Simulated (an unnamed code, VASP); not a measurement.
**Cross-check of NiTe2 (Melonite) between VASP and the unnamed code**

Wanted: the spread between two codes on one cell, functional and k mesh. The structure shown comes from an earlier run, which isn't shown and may have moved the atoms alone.

Method: plane waves, with VASP 6.6.1 beside it; LDA, in the unnamed code.

## 1. Set-up

It takes space group P-3m1 (No. 164, trigonal). The conventional cell has a = 3.805 Å, b = 3.805 Å, c = 5.088 Å, α = 90.00°, β = 90.00°, γ = 120.00°. Ni has 6 Te at 2.54 Å nearest. Nearest to Te lie 3 Ni at 2.54 Å. Farther neighbours and most contacts between anions are not listed.

Coordinates:

```cif
data_structure
_symmetry_space_group_name_H-M 'P 1'
_symmetry_Int_Tables_number 1
_cell_length_a 3.8048
_cell_length_b 3.8048
_cell_length_c 5.0883
_cell_angle_alpha 90.000
_cell_angle_beta 90.000
_cell_angle_gamma 120.000
_cell_volume 63.79
loop_
_atom_site_label
_atom_site_type_symbol
_atom_site_fract_x
_atom_site_fract_y
_atom_site_fract_z
_atom_site_occupancy
Ni1 Ni 0.00000 0.00000 0.00000 1
Te2 Te 0.33333 0.66667 0.25180 1
Te3 Te 0.66667 0.33333 0.74820 1
```

## 2. The unnamed code: elastic constants, LDA

The unnamed code runs on its default PAW (the set named soft_2) files.

Elastic constants are differences of stresses under small strains, so they test the stress and the mesh.

Contents of input.yaml:

```yaml
crystal:
  lattice:
    - [3.8047501595, 0.0, 0.0]
    - [-1.9023750798, 3.2950102932, 0.0]
    - [0.0, 0.0, 5.0882847498]
  atoms:
    - { symbol: Ni, position: [0.0, 0.0, 0.0] }
    - { symbol: Te, position: [0.3333333333, 0.6666666667, 0.2517978795] }
    - { symbol: Te, position: [0.6666666667, 0.3333333333, 0.7482021205] }
kpoints:
  mp_grid: { grid: [9, 9, 6] }
hamiltonian:
  xc: lda
scf:
  occupations: { method: gaussian, width: 0.1 }
output:
  forces: true
  stress: true
  eigenvalues: true
basis:
  ecutwfc: 590.0
elastic:
  mode: relaxed_ion
  stencil: two_point
```

Command:

```bash
dft run input.yaml --threads 2 --pin off --max-ram 5120MiB --backend cpu --events-out ev --progress --plain --runs-dir out
```

Numbers of over 12 decimals in the logs are rounded to 6 here.

What it wrote:

```text
Engine: dft, x86_64-unknown-linux-gnu
Pseudopotentials: kind: paw
Pseudopotential: Ni, paw, valence charge 18, recommended cutoff 420 eV (normal), Ni.paw
Pseudopotential: Te, paw, valence charge 16, recommended cutoff 420 eV (normal), Te.paw
Functional definition: SPW92
  exchange = slater_x
  correlation = pw_c
Crystal: 3 atoms, lattice volume = 63.790 Å³
Basis set: ecut = 590 eV, 2055 PW (Γ)
Bands: 30, of which v1, the nominal top of the filled ones, is band 25 counted from 1 (24 counted from 0)
Symmetry: 12 space group operations
Space group: P-3m1 (ITA 164), of the structure as read, at distance tolerance 4.0e-5 Å
k-points: 62 of 486
Non-local potential: Ni, projectors of the file, l = 0: 3, l = 1: 2, l = 2: 3, l = 3: 1
Non-local potential: Te, projectors of the file, l = 0: 2, l = 1: 2, l = 2: 2, l = 3: 2
PAW form: soft (Blöchl's): semilocal exchange-correlation on the pseudo side does not see the compensation charge
PAW frozen core: Ni, regenerated for the run's functional, and the local potential with it (the file was generated under x = pbe(κ = 0.804, μ = 0.219515), c = pbe(β = 0.066725))
PAW frozen core: Te, regenerated for the run's functional, and the local potential with it (the file was generated under x = pbe(κ = 0.804, μ = 0.219515), c = pbe(β = 0.066725))
PAW one-centre angular grid: Ni, 590 points (default); XC on 64 Gauss nodes
PAW one-centre angular grid: Te, 590 points (default); XC on 64 Gauss nodes
Initial density: superposition of atomic densities (neutral atoms: chi_scale 0, normalization atom), corrected by the library's trained network
Initial wavefunctions: pseudopotential atomic-orbital guess
Functional: x = slater, c = lda
SCF iter   1: F=—  HF=-19428.603742 eV  |F-HF|=—  |Δ(HF+E_count)|=         —  Δρ=1.40e-2  dr2=6.49e-2  ethr=1.77e-3  ⟨swp⟩=6.0  Hψ=7839  notcnv=0
preconditioner: auto → Kerker (q_TF=auto, 2.620 Å⁻¹)  [metal: Δε(μ)=0.030 eV  Ē_g=8.521 eV  σ=0.100 eV  W_gap=0.17  n_scr=22 (ndim 8)  ℏωp=21.8 eV  f_vac=0.009  D(μ)=1.62/eV (n_scr^D=8)]
SCF iter   2: F=—  HF=-19428.594672 eV  |F-HF|=—  |Δ(HF+E_count)|=   9.07e-3  Δρ=4.48e-3  dr2=6.29e-3  ethr=1.30e-4  ⟨swp⟩=2.2  Hψ=3855  notcnv=0  defer=13
SCF iter   3: F=—  HF=-19428.593678 eV  |F-HF|=—  |Δ(HF+E_count)|=   9.94e-4  Δρ=1.53e-3  dr2=1.04e-3  ethr=1.26e-5  ⟨swp⟩=1.2  Hψ=1927  notcnv=0  defer=13
SCF iter   4: F=—  HF=-19428.593433 eV  |F-HF|=—  |Δ(HF+E_count)|=   2.44e-4  Δρ=2.55e-4  dr2=5.02e-5  ethr=2.07e-6  ⟨swp⟩=2.0  Hψ=2445  notcnv=0  defer=14
SCF iter   5: F=—  HF=-19428.593418 eV  |F-HF|=—  |Δ(HF+E_count)|=   1.58e-5  Δρ=7.37e-5  dr2=6.55e-6  ethr=1.00e-7  ⟨swp⟩=2.2  Hψ=2443  notcnv=0  defer=13
SCF iter   6: F=—  HF=-19428.593412 eV  |F-HF|=—  |Δ(HF+E_count)|=   5.62e-6  Δρ=2.60e-5  dr2=4.98e-7  ethr=1.31e-8  ⟨swp⟩=2.7  Hψ=3186  notcnv=0  defer=13
SCF iter   7: F=—  HF=-19428.593417 eV  |F-HF|=—  |Δ(HF+E_count)|=   4.78e-6  Δρ=1.04e-5  dr2=7.19e-8  ethr=9.96e-10  ⟨swp⟩=2.4  Hψ=3361  notcnv=0  defer=13
SCF iter   8: F=—  HF=-19428.593417 eV  |F-HF|=—  |Δ(HF+E_count)|=   1.19e-9  Δρ=4.77e-6  dr2=1.86e-8  ethr=1.44e-10  ⟨swp⟩=2.0  Hψ=3099  notcnv=0  defer=13
SCF iter   9: F=—  HF=-19428.593417 eV  |F-HF|=—  |Δ(HF+E_count)|=  6.04e-10  Δρ=8.63e-7  dr2=9.81e-10  ethr=3.72e-11  ⟨swp⟩=1.5  Hψ=1862  notcnv=0  defer=13
SCF iter  10: F=—  HF=-19428.593417 eV  |F-HF|=—  |Δ(HF+E_count)|=  6.18e-11  Δρ=2.97e-7  dr2=7.34e-11  ethr=1.96e-12  ⟨swp⟩=2.0  Hψ=2836  notcnv=0  defer=13
[...]
SCF 1 converged in 13 iterations: F = -19428.593417 eV  dr2 = 3.07e-14
  greatest PAW one-centre occupation: 1.002 electrons in one spin orbital (limit 2), on the Ni atom at site 0 (counted from 0), in its partial waves of l = 1
relax step   1: F+E_penalty+E_count = -19428.59341688 eV  Δ(F+E_penalty+E_count) = +0.000e0 eV  max|allowed force component| = 8.243e-5 eV/Å  Δτ_max = 0.0000 Å  (13 SCF iters, accepted)
Initial density: handed on by an earlier stage of this run
Initial wavefunctions: pseudopotential atomic-orbital guess (no wavefunctions were taken with the density)
[...]
SCF 29 converged in 11 iterations: F = -19428.593392 eV  dr2 = 2.56e-18
relax step   3: F+E_penalty+E_count = -19428.59339221 eV  Δ(F+E_penalty+E_count) = -4.962e-9 eV  max|allowed force component| = 3.418e-7 eV/Å  Δτ_max = 0.0000 Å  (11 SCF iters, accepted)
[...]
SCF iter   1: F=—  HF=-19428.593392 eV  |F-HF|=—  |Δ(HF+E_count)|=         —  Δρ=8.52e-11  dr2=2.98e-18  ethr=1.00e-12  ⟨swp⟩=2.7  Hψ=19336  notcnv=0
iter 2 did not close the SCF: its close was put off for the readings that it lacked (scf_convergence_deferred on its scf_iter line)
SCF iter   2: F=-19428.593392 eV  HF=-19428.593392 eV  |F-HF|=3.64e-12  |Δ(HF+E_count)|=  7.28e-12  Δρ=5.40e-11  dr2=1.26e-18  ethr=2.00e-16 (applied; sched 1.00e-12)  ⟨swp⟩=2.9  Hψ=9713  notcnv=0
iter 3 did not close the SCF: its close was put off for the readings that it lacked (scf_convergence_deferred on its scf_iter line)
SCF iter   3: F=-19428.593392 eV  HF=-19428.593392 eV  |F-HF|=0.00e0  |Δ(HF+E_count)|=    0.00e0  Δρ=3.10e-11  dr2=5.42e-19  ethr=2.00e-16 (applied; sched 1.00e-12)  ⟨swp⟩=1.0  Hψ=4200  notcnv=0
iter 4 did not close the SCF: its close was put off for the readings that it lacked (scf_convergence_deferred on its scf_iter line)
SCF iter   4: F=-19428.593392 eV  HF=-19428.593392 eV  |F-HF|=0.00e0  |Δ(HF+E_count)|=  3.64e-12  Δρ=9.74e-12  dr2=7.16e-20  ethr=2.00e-16 (applied; sched 1.00e-12)  ⟨swp⟩=1.0  Hψ=4200  notcnv=0
iter 5 did not close the SCF: its close was put off for the readings that it lacked (scf_convergence_deferred on its scf_iter line)
SCF iter   5: F=-19428.593392 eV  HF=-19428.593392 eV  |F-HF|=3.64e-12  |Δ(HF+E_count)|=    0.00e0  Δρ=4.94e-12  dr2=9.60e-21  ethr=2.00e-16 (applied; sched 1.00e-12)  ⟨swp⟩=1.0  Hψ=4200  notcnv=0
SCF iter   6: F=-19428.593392 eV  HF=-19428.593392 eV  |F-HF|=7.28e-12  |Δ(HF+E_count)|=  3.64e-12  Δρ=2.54e-12  dr2=3.10e-21  ethr=1.00e-12  ⟨swp⟩=1.4  Hψ=9020  notcnv=0
SCF 30 converged in 6 iterations: F = -19428.593392 eV  dr2 = 3.10e-21
SCF converged after 14 iterations
Free energy (F): -19428.593417 eV
Harris-Foulkes:  -19428.593417 eV  (|F-HF|=3.64e-12)
Internal energy: -19428.584943 eV  (E = F + TS)
E sigma→0 (E₀):  -19428.589180 eV
Entropy (-TS):   -0.008474 eV (-2.825 meV/atom)
Fermi energy:    13.257340 eV
--- Per-component energies (eV) ---
  E_band       = -772.390496
  E_kinetic    = 652.834072
  E_local      = -6777.612648  (includes V_loc(G=0)·N_el)
  E_nonlocal   = 31.091707
  E_hartree    = 3469.603317
  E_xc         = -334.812693
  E_vxc        = -322.532429  (∫ρ·V_xc dr)
  E_paw        = -10585.814563  (= ΣΔE_a)
  E_vpaw       = -1295.378099  (= ΣTr[D̂ρ^β])
  E_aug_tail   = 0.000266  (compensation charges beyond the density's cutoff)
  E_ewald      = -5885.665845
  E_core_change = 1.791443  (= ΣΔE_core)
  E_smearing   = -0.008474  (= −TS)
  E_closure    = 0.000000  (closes the sum)
  Σ components = -19428.593417   (vs F -19428.593417, Δ=0.00e0)
--- Forces (eV/Å), atoms counted from 1 ---
  atom   1  Ni    -0.00000000     0.00000000     0.00000000
  atom   2  Te    -0.00000000     0.00000000    -0.00000003
  atom   3  Te     0.00000000     0.00000000     0.00000003
  max |Σ_I F_I| component: 5.78e-19 eV/Å
--- Stress (GPa, compression-positive) ---
        0.001382       0.000000      -0.000000
       -0.000000       0.001382       0.000000
       -0.000000       0.000000      -0.003311
  P = ⅓ Tr σ = -0.0002 GPa (-0.002 kbar)
--- Band table (eV; the first three rows and the last of 62) ---
  k-point 0: bands = [... 21 lower, 11.4450, 13.5038, 13.5038, 14.1126, 14.1126, 15.8479, 16.6168, 18.8586, ... 1 higher]
  k-point 1: bands = [... 21 lower, 11.4513, 13.2711, 13.2711, 14.3939, 14.3939, 15.1213, 16.8085, 19.0972, ... 1 higher]
  k-point 2: bands = [... 21 lower, 11.4634, 12.9795, 12.9795, 13.6322, 14.8011, 14.8011, 17.3688, 18.8103, ... 1 higher]
  k-point 61: bands = [... 21 lower, 10.5433, 11.0663, 11.3590, 11.3590, 15.6508, 15.6508, 20.4629, 20.4629, ... 1 higher]
--- Elastic constants: 3 strain directions × 2 members + reference (group order 12) ---
  dense FFT box of the reference and of every strained cell: 32×32×45
  strains applied: 11, 33, 23; error gains: componentwise 1.00 (the most a stress slope's error grows in a printed constant), spectral 1.41 (1 for all six strains in a standard setting)
  reference relaxed by the batch: 3 steps; max|allowed force component| 8.24e-5 eV/Å at the deck's positions, 2.28e-8 at the last accepted step, 2.51e-8 by the solve of record
  largest displacement 7.9e-6 Å; the constants are those of the deck's cell at these positions:
  atoms:
    - { symbol: Ni, position: [0, 0, 0.0] }
    - { symbol: Te, position: [0.333333, 0.666667, 0.251796] }
    - { symbol: Te, position: [0.666667, 0.333333, 0.748204] }
  C = ∂σ_k/∂η_j (tension-positive GPa; Voigt order 11 22 33 23 13 12):
       150.035     53.133     47.598    -17.714      0.000      0.000
        53.133    150.035     47.598     17.714     -0.000      0.000
        47.592     47.592     84.136      0.000      0.000     -0.000
       -17.713     17.713     -0.000     31.192      0.000     -0.000
         0.000     -0.000      0.000      0.000     31.192    -17.713
         0.000      0.000      0.000     -0.000    -17.714     48.451
  reference stress σ⁰ (GPa):     -0.001     -0.001      0.003     -0.000      0.000      0.000
  C* (energy form; C + prestress term) asymmetry max|C*_kj − C*_jk| = 1.856e-3 GPa — a small one proves nothing (zero by symmetry where the batch's group is 432, −43m or m−3m); a large one is finite-difference/SCF noise where every solve meets its electron count
  moduli (Voigt/Reuss/Hill, GPa): K = 75.65/69.39/72.52   G = 37.89/29.56/33.73   E = 87.60   ν = 0.299
  mechanically stable: yes (min eigenvalue of sym C = 20.12 GPa)
  strain η (Voigt 11):  stress-route row diagonal C_11 = 150.03 GPa, energy-path curvature d²(F+E_count+ΔE)/dδ²/Ω₀ = 150.05 GPa
         δ    σ_11 (GPa)             F (eV)   n_scf  n_hpsi   n_pw
    -2.000e-3      -0.3012      -19428.5932961       6   53379   2092   relax 5 steps, max|allowed force component| 1.08e-6 eV/Å
     2.000e-3       0.2989      -19428.5932972       6   53757   2103   relax 3 steps, max|allowed force component| 1.95e-6 eV/Å
  strain η (Voigt 33):  stress-route row diagonal C_33 = 84.14 GPa, energy-path curvature d²(F+E_count+ΔE)/dδ²/Ω₀ = 84.15 GPa
         δ    σ_33 (GPa)             F (eV)   n_scf  n_hpsi   n_pw
    -2.000e-3      -0.1679      -19428.5933526       6   23636   2095   relax 3 steps, max|allowed force component| 3.04e-7 eV/Å
     2.000e-3       0.1686      -19428.5933471       6   23516   2109   relax 3 steps, max|allowed force component| 7.25e-7 eV/Å
  strain η (Voigt 23):  stress-route row diagonal C_44 = 31.19 GPa, energy-path curvature d²(F+E_count+ΔE)/dδ²/Ω₀ = 31.21 GPa
         δ    σ_23 (GPa)             F (eV)   n_scf  n_hpsi   n_pw
    -2.000e-3      -0.0629      -19428.5933918       6   53906   2099   relax 3 steps, max|allowed force component| 2.51e-5 eV/Å
     2.000e-3       0.0619      -19428.5933922       6   53697   2099   relax 3 steps, max|allowed force component| 3.42e-7 eV/Å
```

Elapsed: 3.7 min, on 2 threads of Intel Xeon at 2.30GHz, shared host; peak memory 0.74 GiB.

In the SCF lines HF is the Harris–Foulkes energy and dr2 the Hartree energy of the density residual, in eV; the loop may stop once dr2 is under the threshold and the program's other checks hold. Hψ counts applications of the Hamiltonian.

(Continued in part 2 of 2.)

[Lines on the potential files, build, host, timing and source positions are cut from VASP's logs without a mark.]

[Logs are printed without paths, hosts, clocks, repeated set-up lines and the standing remarks that a program may print on its own settings, such as how far it seeks lower states.]

[Hosts, paths, dates, database ids (printed as entryN), source tags and the programs' standing remarks are cut or masked in the printed files.]

[VASP runs that did not converge can be left out without a line of their own.]
